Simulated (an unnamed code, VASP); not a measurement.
**LaZn: VASP beside the unnamed code**

```
La Zn
1.0
     3.81257    0.00000    0.00000
     0.00000    3.81257    0.00000
     0.00000    0.00000    3.75622
La Zn
1 1
Direct
  0.00000 0.00000 0.00000
  0.50000 0.50000 0.50000
```

Change from the starting cell: x and y stretched by +1.5 %, z held.

Alike in both runs: task single point; functional PBE; k mesh 9 × 9 × 9; occupations fermi-dirac, width 0.08 eV; no spin polarisation.

|  | VASP | unnamed code |
| --- | --- | --- |
| version | VASP 6.6.1 | unnamed code |
| potentials or method | VASP PAW PBE potentials, release 64 (La, Zn), cutoff 520 eV | all-electron LAPW, scalar-relativistic |

|  | VASP | unnamed code | unnamed code less VASP |
| --- | --- | --- | --- |
| pressure (GPa) | -1.0 | -0.9 | +0.07 |
| largest component of the traceless stress (GPa) | 0.30 | 0.29 | -0.007 |

The unnamed code ran all-electron here, so the differences hold the error of VASP's frozen core and of both bases.

The runs have no spin-orbit coupling, so splittings on La are missing.
